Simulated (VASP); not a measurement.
# CaP2Ru2 (I4/mmm) in VASP: notebook, part 2 of 2

VASP 6.6.1. Earlier steps stand in the parts before.

**4. Single point, PBEsol (15.19 Å³/atom)**

This run uses another cell than the first one, of 15.19 Å³/atom.

File INCAR:

```
SYSTEM = CaP2Ru2
PREC = Accurate
ENCUT = 520
EDIFF = 1E-6
ISMEAR = 0
SIGMA = 0.1
LREAL = .FALSE.
LASPH = .TRUE.
NELM = 100
ALGO = Normal
ISIF = 2
LWAVE = .FALSE.
LCHARG = .FALSE.
GGA = PS
NBANDS = 32
```

File KPOINTS:

```
regular mesh
0
G
  12 12 12
  0 0 0
```

File POSCAR:

```
CaP2Ru2
1.0
   -2.0027236450      2.0027236450      4.7336382934
    2.0027236450     -2.0027236450      4.7336382934
    2.0027236450      2.0027236450     -4.7336382934
Ca P Ru
1 2 2
Direct
    0.0000000000      0.0000000000      0.0000000000
    0.6285238267      0.6285238267      0.0000000000
    0.3714761733      0.3714761733      0.0000000000
    0.7500000000      0.2500000000      0.5000000000
    0.2500000000      0.7500000000      0.5000000000
```

Potentials or basis: VASP PAW PBE potentials, release 64 (Ca_sv, P, Ru_pv).

Command:

```
$ cat potpaw_PBE.64/Ca_sv/POTCAR potpaw_PBE.64/P/POTCAR potpaw_PBE.64/Ru_pv/POTCAR > POTCAR
$ mpirun -np 1 vasp_std > vasp.out
```

OUTCAR:

```text
SYSTEM = CaP2Ru2
   PREC = Accurate
   ENCUT = 520
   EDIFF = 1E-6
   ISMEAR = 0
   LREAL = .FALSE.
   LASPH = .TRUE.
   NELM = 100
   ISIF = 2
   GGA = PS

 ion  position               nearest neighbor table
   1  0.000  0.000  0.000-   4 3.10   5 3.10   4 3.10   5 3.10   4 3.10   5 3.10   4 3.10   5 3.10

   2  0.629  0.629  0.000-   4 2.31   5 2.31   5 2.31   4 2.31   3 2.43
   3  0.371  0.371  0.000-   4 2.31   5 2.31   5 2.31   4 2.31   2 2.43
   4  0.750  0.250  0.500-   2 2.31   3 2.31   3 2.31   2 2.31   5 2.83   5 2.83   5 2.83   5 2.83
                             1 3.10   1 3.10   1 3.10   1 3.10
   5  0.250  0.750  0.500-   2 2.31   3 2.31   3 2.31   2 2.31   4 2.83   4 2.83   4 2.83   4 2.83
                             1 3.10   1 3.10   1 3.10   1 3.10

  LATTYP: Found a body centered tetragonal cell.
 ALAT       =     4.0054472900
 C/A-ratio  =     2.3636003426

  Lattice vectors:

 A1 = (  -2.0027236450,   2.0027236450,   4.7336382934)
 A2 = (   2.0027236450,  -2.0027236450,   4.7336382934)
 A3 = (   2.0027236450,   2.0027236450,  -4.7336382934)

Analysis of symmetry for initial positions (statically):
=====================================================================
 Subroutine PRICEL returns:
 Original cell was already a primitive cell.

 Routine SETGRP: Setting up the symmetry group for a
 body centered tetragonal supercell.

 Subroutine GETGRP returns: Found 16 space group operations
 (whereof 16 operations were pure point group operations)
 out of a pool of 16 trial point group operations.

The static configuration has the point symmetry D_4h.

Analysis of symmetry for dynamics (positions and initial velocities):
=====================================================================
 Subroutine PRICEL returns:
 Original cell was already a primitive cell.

 Routine SETGRP: Setting up the symmetry group for a
 body centered tetragonal supercell.

 Subroutine GETGRP returns: Found 16 space group operations
 (whereof 16 operations were pure point group operations)
 out of a pool of 16 trial point group operations.

The dynamic configuration has the point symmetry D_4h.

 Subroutine INISYM returns: Found 16 space group operations
 (whereof 16 operations are pure point group operations),
 and found     1 'primitive' translations

----------------------------------------------------------------------------------------

                                     Primitive cell

  volume of cell :      75.9446

  direct lattice vectors                    reciprocal lattice vectors
    -2.002723645  2.002723645  4.733638293     0.000000000  0.249660007  0.105626997
     2.002723645 -2.002723645  4.733638293     0.249660007  0.000000000  0.105626997
     2.002723645  2.002723645 -4.733638293     0.249660007  0.249660007  0.000000000

  length of vectors
     5.516261006  5.516261006  5.516261006     0.271085193  0.271085193  0.353072568

  position of ions in fractional coordinates (direct lattice)
     0.000000000  0.000000000  0.000000000
     0.628523827  0.628523827  0.000000000
     0.371476173  0.371476173  0.000000000
     0.750000000  0.250000000  0.500000000
     0.250000000  0.750000000  0.500000000

  ion indices of the primitive-cell ions
   primitive index   ion index
[... 33 lines left out ...]
            Coordinates               Weight
  0.000000  0.000000  0.000000      1.000000
  0.083333  0.000000 -0.000000      8.000000
  0.166667 -0.000000  0.000000      8.000000
  0.250000 -0.000000  0.000000      8.000000
  0.333333 -0.000000  0.000000      8.000000
  0.416667  0.000000 -0.000000      8.000000
[... 16 lines left out ...]
  0.500000  0.166667  0.000000     16.000000
 -0.416667  0.166667  0.000000     16.000000
 [... further k-points ...]
   k-points           NKPTS =    163   k-points in BZ     NKDIM =    163   number of bands    NBANDS=     32
   number of dos      NEDOS =    301   number of ions     NIONS =      5
   total plane-waves  NPLWV =  74088
   dimension x,y,z NGX =    42 NGY =   42 NGZ =   42
   dimension x,y,z NGXF=    84 NGYF=   84 NGZF=   84
   ions per type =               1   2   2
   NGX,Y,Z   is equivalent  to a cutoff of  12.66, 12.66, 12.66 a.u.
   NGXF,Y,Z  is equivalent  to a cutoff of  25.32, 25.32, 25.32 a.u.
 SYSTEM =  CaP2Ru2
   PREC   = accura    normal or accurate (medium, high low for compatibility)
   ISTART =      0    job   : 0-new  1-cont  2-samecut
   ICHARG =      2    charge: 1-file 2-atom 10-const
   ISPIN  =      1    spin polarized calculation?
   LNONCOLLINEAR =      F non collinear calculations
   LSORBIT =      F    spin-orbit coupling
   LASPH  =      T    aspherical Exc in radial PAW
   ENCUT  =  520.0 eV  38.22 Ry    6.18 a.u.  10.26 10.26 10.26*2*pi/ulx,y,z
   NELM   =    100;   NELMIN=  2; NELMDL= -5     # of ELM steps
   EDIFF  = 0.1E-05   stopping-criterion for ELM
   LREAL  =      F    real-space projection
   EDIFFG = 0.1E-04   stopping-criterion for IOM
   NSW    =      0    number of steps for IOM
   IBRION =     -1    ionic relax: 0-MD 1-quasi-New 2-CG
   NFREE  =      0    steps in history (QN), initial steepest desc. (CG)
   ISIF   =      2    stress and relaxation
   ISYM   =      2    0-nonsym 1-usesym 2-fastsym
   POTIM  = 0.5000    time-step for ionic-motion
   TEBEG  =    0.0;   TEEND  =   0.0 temperature during run
   PSTRESS=    0.0 pullay stress
   NELECT =      48.0000    total number of electrons
   NUPDOWN=      -1.0000    fix difference up-down
   EMIN   =  10.00;   EMAX   =-10.00  energy-range for DOS
   EFERMI =   0.00;   METHOD = LEGACY
   ISMEAR =     0;   SIGMA  =   0.10  broadening in eV -4-tet -1-fermi 0-gaus
   EFERMI_NEDOS =   21; number of points for ismear=-14 and -15
   IALGO  =     38    algorithm
   IMIX   =      4    mixing-type and parameters
     AMIX     =   0.40;   BMIX     =  1.00
     AMIX_MAG =   1.60;   BMIX_MAG =  1.00
  volume/ion in A,a.u.               =      15.19       102.50
  Fermi-wavevector in a.u.,A,eV,Ry     =   1.404935  2.654942 26.855752  1.973842
  Thomas-Fermi vector in A             =   2.527447
   LORBIT       =      0    0 simple, 1 ext, 2 COOP (PROOUT), +10 PAW based schemes
   GGA     = PS    functional components
   LHFCALC =     F    Hartree Fock is set to
   AEXX    =    0.0000 exact exchange contribution
   IVDW    =     0    specifies the selected vdW correction
   LEPSILON=     F    determine dielectric tensor
   LRPA    =     F    only Hartree local field effects (RPA)
 non-spin polarized calculation
 Gauss-broadening in eV      SIGMA  =   0.10
  energy-cutoff  :      520.00
  volume of cell :       75.94
 maximum number of plane-waves:      2067
 NGX is ok and might be reduce to    42
   NGX = 21   NGY = 21   NGZ = 21

 number of electron      48.0000002 magnetization

 Free energy of the ion-electron system (eV)
  ---------------------------------------------------
  ext. energy  EPLUGINS =         0.00000000
  ---------------------------------------------------
  free energy    TOTEN  =       -38.83747308 eV

  energy without entropy =      -38.82942589  energy(sigma->0) =      -38.83344948

 E-fermi :   9.6739     XC(G=0): -12.1258

 val. band max:        9.6693525131   @ k =  -0.1667  -0.4167   0.1667
 cond. band min:       9.6843510406   @ k =  -0.1667   0.5000   0.1667
 fundamental gap:      0.0149985275
 Fermi energy:         9.6739021948

 k-point     1 :       0.0000    0.0000    0.0000
  band No.  band energies     occupation
      1     -33.2570      2.00000
      2     -33.2570      2.00000
      3     -32.9322      2.00000
      4     -32.9322      2.00000
      5     -32.9135      2.00000
      6     -32.8286      2.00000
[... 829 lines left out ...]
     31      14.6509      0.00000
     32      14.8152      0.00000

 [... further k-points ...]

------------------------ aborting loop because EDIFF is reached ----------------------------------------

  FORCE on cell =-STRESS in cart. coord.  units (eV):
  Direction    XX          YY          ZZ          XY          YZ          ZX
  --------------------------------------------------------------------------------------
  -------------------------------------------------------------------------------------
  Total        1.9949137      1.9949137      1.9923750      0.0000000     -0.0000000      0.0000000
  in kB       42.0859933     42.0859933     42.0324347      0.0000000     -0.0000000      0.0000000
  external PRESSURE =      42.0681405 kB  Pullay stress =       0.0000000 kB

 VOLUME and BASIS-vectors are now :
 -----------------------------------------------------------------------------
  energy-cutoff  :      520.00
  volume of cell :       75.94
      direct lattice vectors                 reciprocal lattice vectors
    -2.002723645  2.002723645  4.733638293     0.000000000  0.249660007  0.105626997
     2.002723645 -2.002723645  4.733638293     0.249660007  0.000000000  0.105626997
     2.002723645  2.002723645 -4.733638293     0.249660007  0.249660007  0.000000000

 POSITION                                       TOTAL-FORCE (eV/Angst)
 -----------------------------------------------------------------------------------
      0.00000      0.00000      0.00000        -0.000000     -0.000000      0.000000
      0.00000      0.00000      5.95041        -0.000000      0.000000     -0.000016
      0.00000      0.00000      3.51687         0.000000      0.000000      0.000016
     -0.00000      2.00272      2.36682        -0.000000     -0.000000     -0.000000
      2.00272     -0.00000      2.36682        -0.000000     -0.000000      0.000000
 -----------------------------------------------------------------------------------
    total drift:                               -0.000000     -0.000000     -0.000000

  FREE ENERGIE OF THE ION-ELECTRON SYSTEM (eV)
  ---------------------------------------------------
  free  energy   TOTEN  =       -38.8374730771 eV

  energy  without entropy=      -38.8294258915  energy(sigma->0) =      -38.83344948
```

stdout:

```text
POSCAR found type information on POSCAR CaP Ru
 POSCAR found :  3 types and       5 ions
 scaLAPACK will be used
 -----------------------------------------------------------------------------
|                                                                             |
|                                                                             |
|     You enforced a specific xc type in the INCAR file but a different       |
|     I HOPE YOU KNOW WHAT YOU ARE DOING!                                     |
|                                                                             |
 -----------------------------------------------------------------------------

 LDA part: xc-table for (Slater+PW92), standard interpolation
 POSCAR, INCAR and KPOINTS ok, starting setup
 FFT: planning ... GRIDC
 FFT: planning ... GRID_SOFT
 FFT: planning ... GRID
 WAVECAR not read
 entering main loop
```

Run time: 13 min. Hardware: 1 thread of Intel Xeon 8259CL, shared host; peak memory 0.53 GiB.

Results:

```
Free energy            : -38.8375 eV
Pressure               : 4.2 GPa
Band gap on the k mesh : zero (bands 24 and 25 overlap by 2.33 eV)
```

Levels at points of the mesh, in eV from the Fermi level:
```
           k point  band 21  band 22  band 23  band 24  band 25  band 26  band 27  band 28
(0.00, 0.00, 0.00)    -1.31    -0.57    -0.42    -0.42     0.72     1.24     2.09     2.09
(0.50, 0.00, 0.00)    -2.55    -2.54    -1.74    -0.67     0.66     2.13     2.53     3.25
(0.50, 0.50, 0.00)    -2.69    -1.61    -1.16    -1.08    -0.76     1.27     1.52     1.64
(0.50, 0.50, 0.50)    -0.52    -0.18    -0.18     0.15     1.24     2.42     2.96     3.46
```

Caveat: the cell stands under pressure; the PAW data sets were made with another functional, which shifts forces and pressure a little.

**5. Single point, PBEsol**

This run uses another cell than the first one, of 15.66 Å³/atom.

File INCAR:

```
PREC = Accurate ; ENCUT = 520
EDIFF = 1E-6 ; ISMEAR = 0
SIGMA = 0.1 ; LREAL = False
LASPH = True ; NELM = 100
ALGO = Normal ; ISIF = 2
LWAVE = False ; LCHARG = True
GGA = PS ; LELF = True
LVHAR = True ; NBANDS = 32
```

File KPOINTS:

```
regular mesh
0
Gamma
  12 12 12
```

File POSCAR:

```
CaP2Ru2
1.0
   -2.0149275460      2.0149275460      4.8211041947
    2.0149275460     -2.0149275460      4.8211041947
    2.0149275460      2.0149275460     -4.8211041947
Ca P Ru
1 2 2
Direct
    0.0000000000      0.0000000000      0.0000000000
    0.6309233922      0.6309233922      0.0000000000
    0.3690766078      0.3690766078      0.0000000000
    0.7500000000      0.2500000000      0.5000000000
    0.2500000000      0.7500000000      0.5000000000
```

Command:

```
$ cat potpaw_PBE.64/Ca_sv/POTCAR potpaw_PBE.64/P/POTCAR potpaw_PBE.64/Ru_pv/POTCAR > POTCAR
$ mpirun -np 1 vasp_std > vasp.out
```

Wall time 6.5 min (1 thread of Intel Xeon 6975P-C (Granite Rapids), shared host); peak memory 0.52 GiB.

Results (log left out):

```yaml
Free_energy: -38.8693 eV
Pressure: 0.2 GPa
Band_gap_on_the_k_mesh: zero (bands 24 and 25 overlap by 2.30 eV)
```

Levels at points of the mesh, in eV from the Fermi level:
```tsv
k point	band 22	band 23	band 24	band 25	band 26	band 27
(0.00, 0.00, 0.00)	-0.59	-0.41	-0.41	0.79	1.18	2.19
(0.50, 0.00, 0.00)	-2.50	-1.68	-0.70	0.74	2.10	2.34
(0.50, 0.50, 0.00)	-1.55	-1.14	-1.07	-0.78	1.14	1.23
(0.50, 0.50, 0.50)	-0.17	-0.17	0.23	1.17	2.10	2.86
```

Caveat: the PAW data sets were made with another functional, which shifts forces and pressure a little.

**6. Overview**

```tsv
cell	gap on the mesh (eV)	pressure (GPa)	largest force (eV/Å)
a = 5.367 Å, angles 136.9, 136.9, 62.6°, 5 atoms, atomic positions A	none	16.2	0.01
a = 5.440 Å, angles 137.1, 137.1, 62.2°, 5 atoms, atomic positions B	none	9.5	0.01
a = 5.516 Å, angles 137.4, 137.4, 61.8°, 5 atoms, atomic positions C	none	4.2	-
a = 5.600 Å, angles 137.8, 137.8, 61.2°, 5 atoms, atomic positions D	none	0.2	-
```

Alike in all rows: task single point; level PBEsol; potentials or basis VASP PAW PBE potentials, release 64 (Ca_sv, P, Ru_pv); no spin polarisation; k mesh 12 × 12 × 12; cutoff (eV) 520; smearing gaussian 0.1 eV.

Caveats: the PAW data sets were made with another functional, which shifts forces and pressure a little; the cell stands under pressure (at least some runs).

Absolute energies hang on the potentials; compare differences alone.

The gap in the log of VASP goes by the Fermi energy; the results here count the filled bands.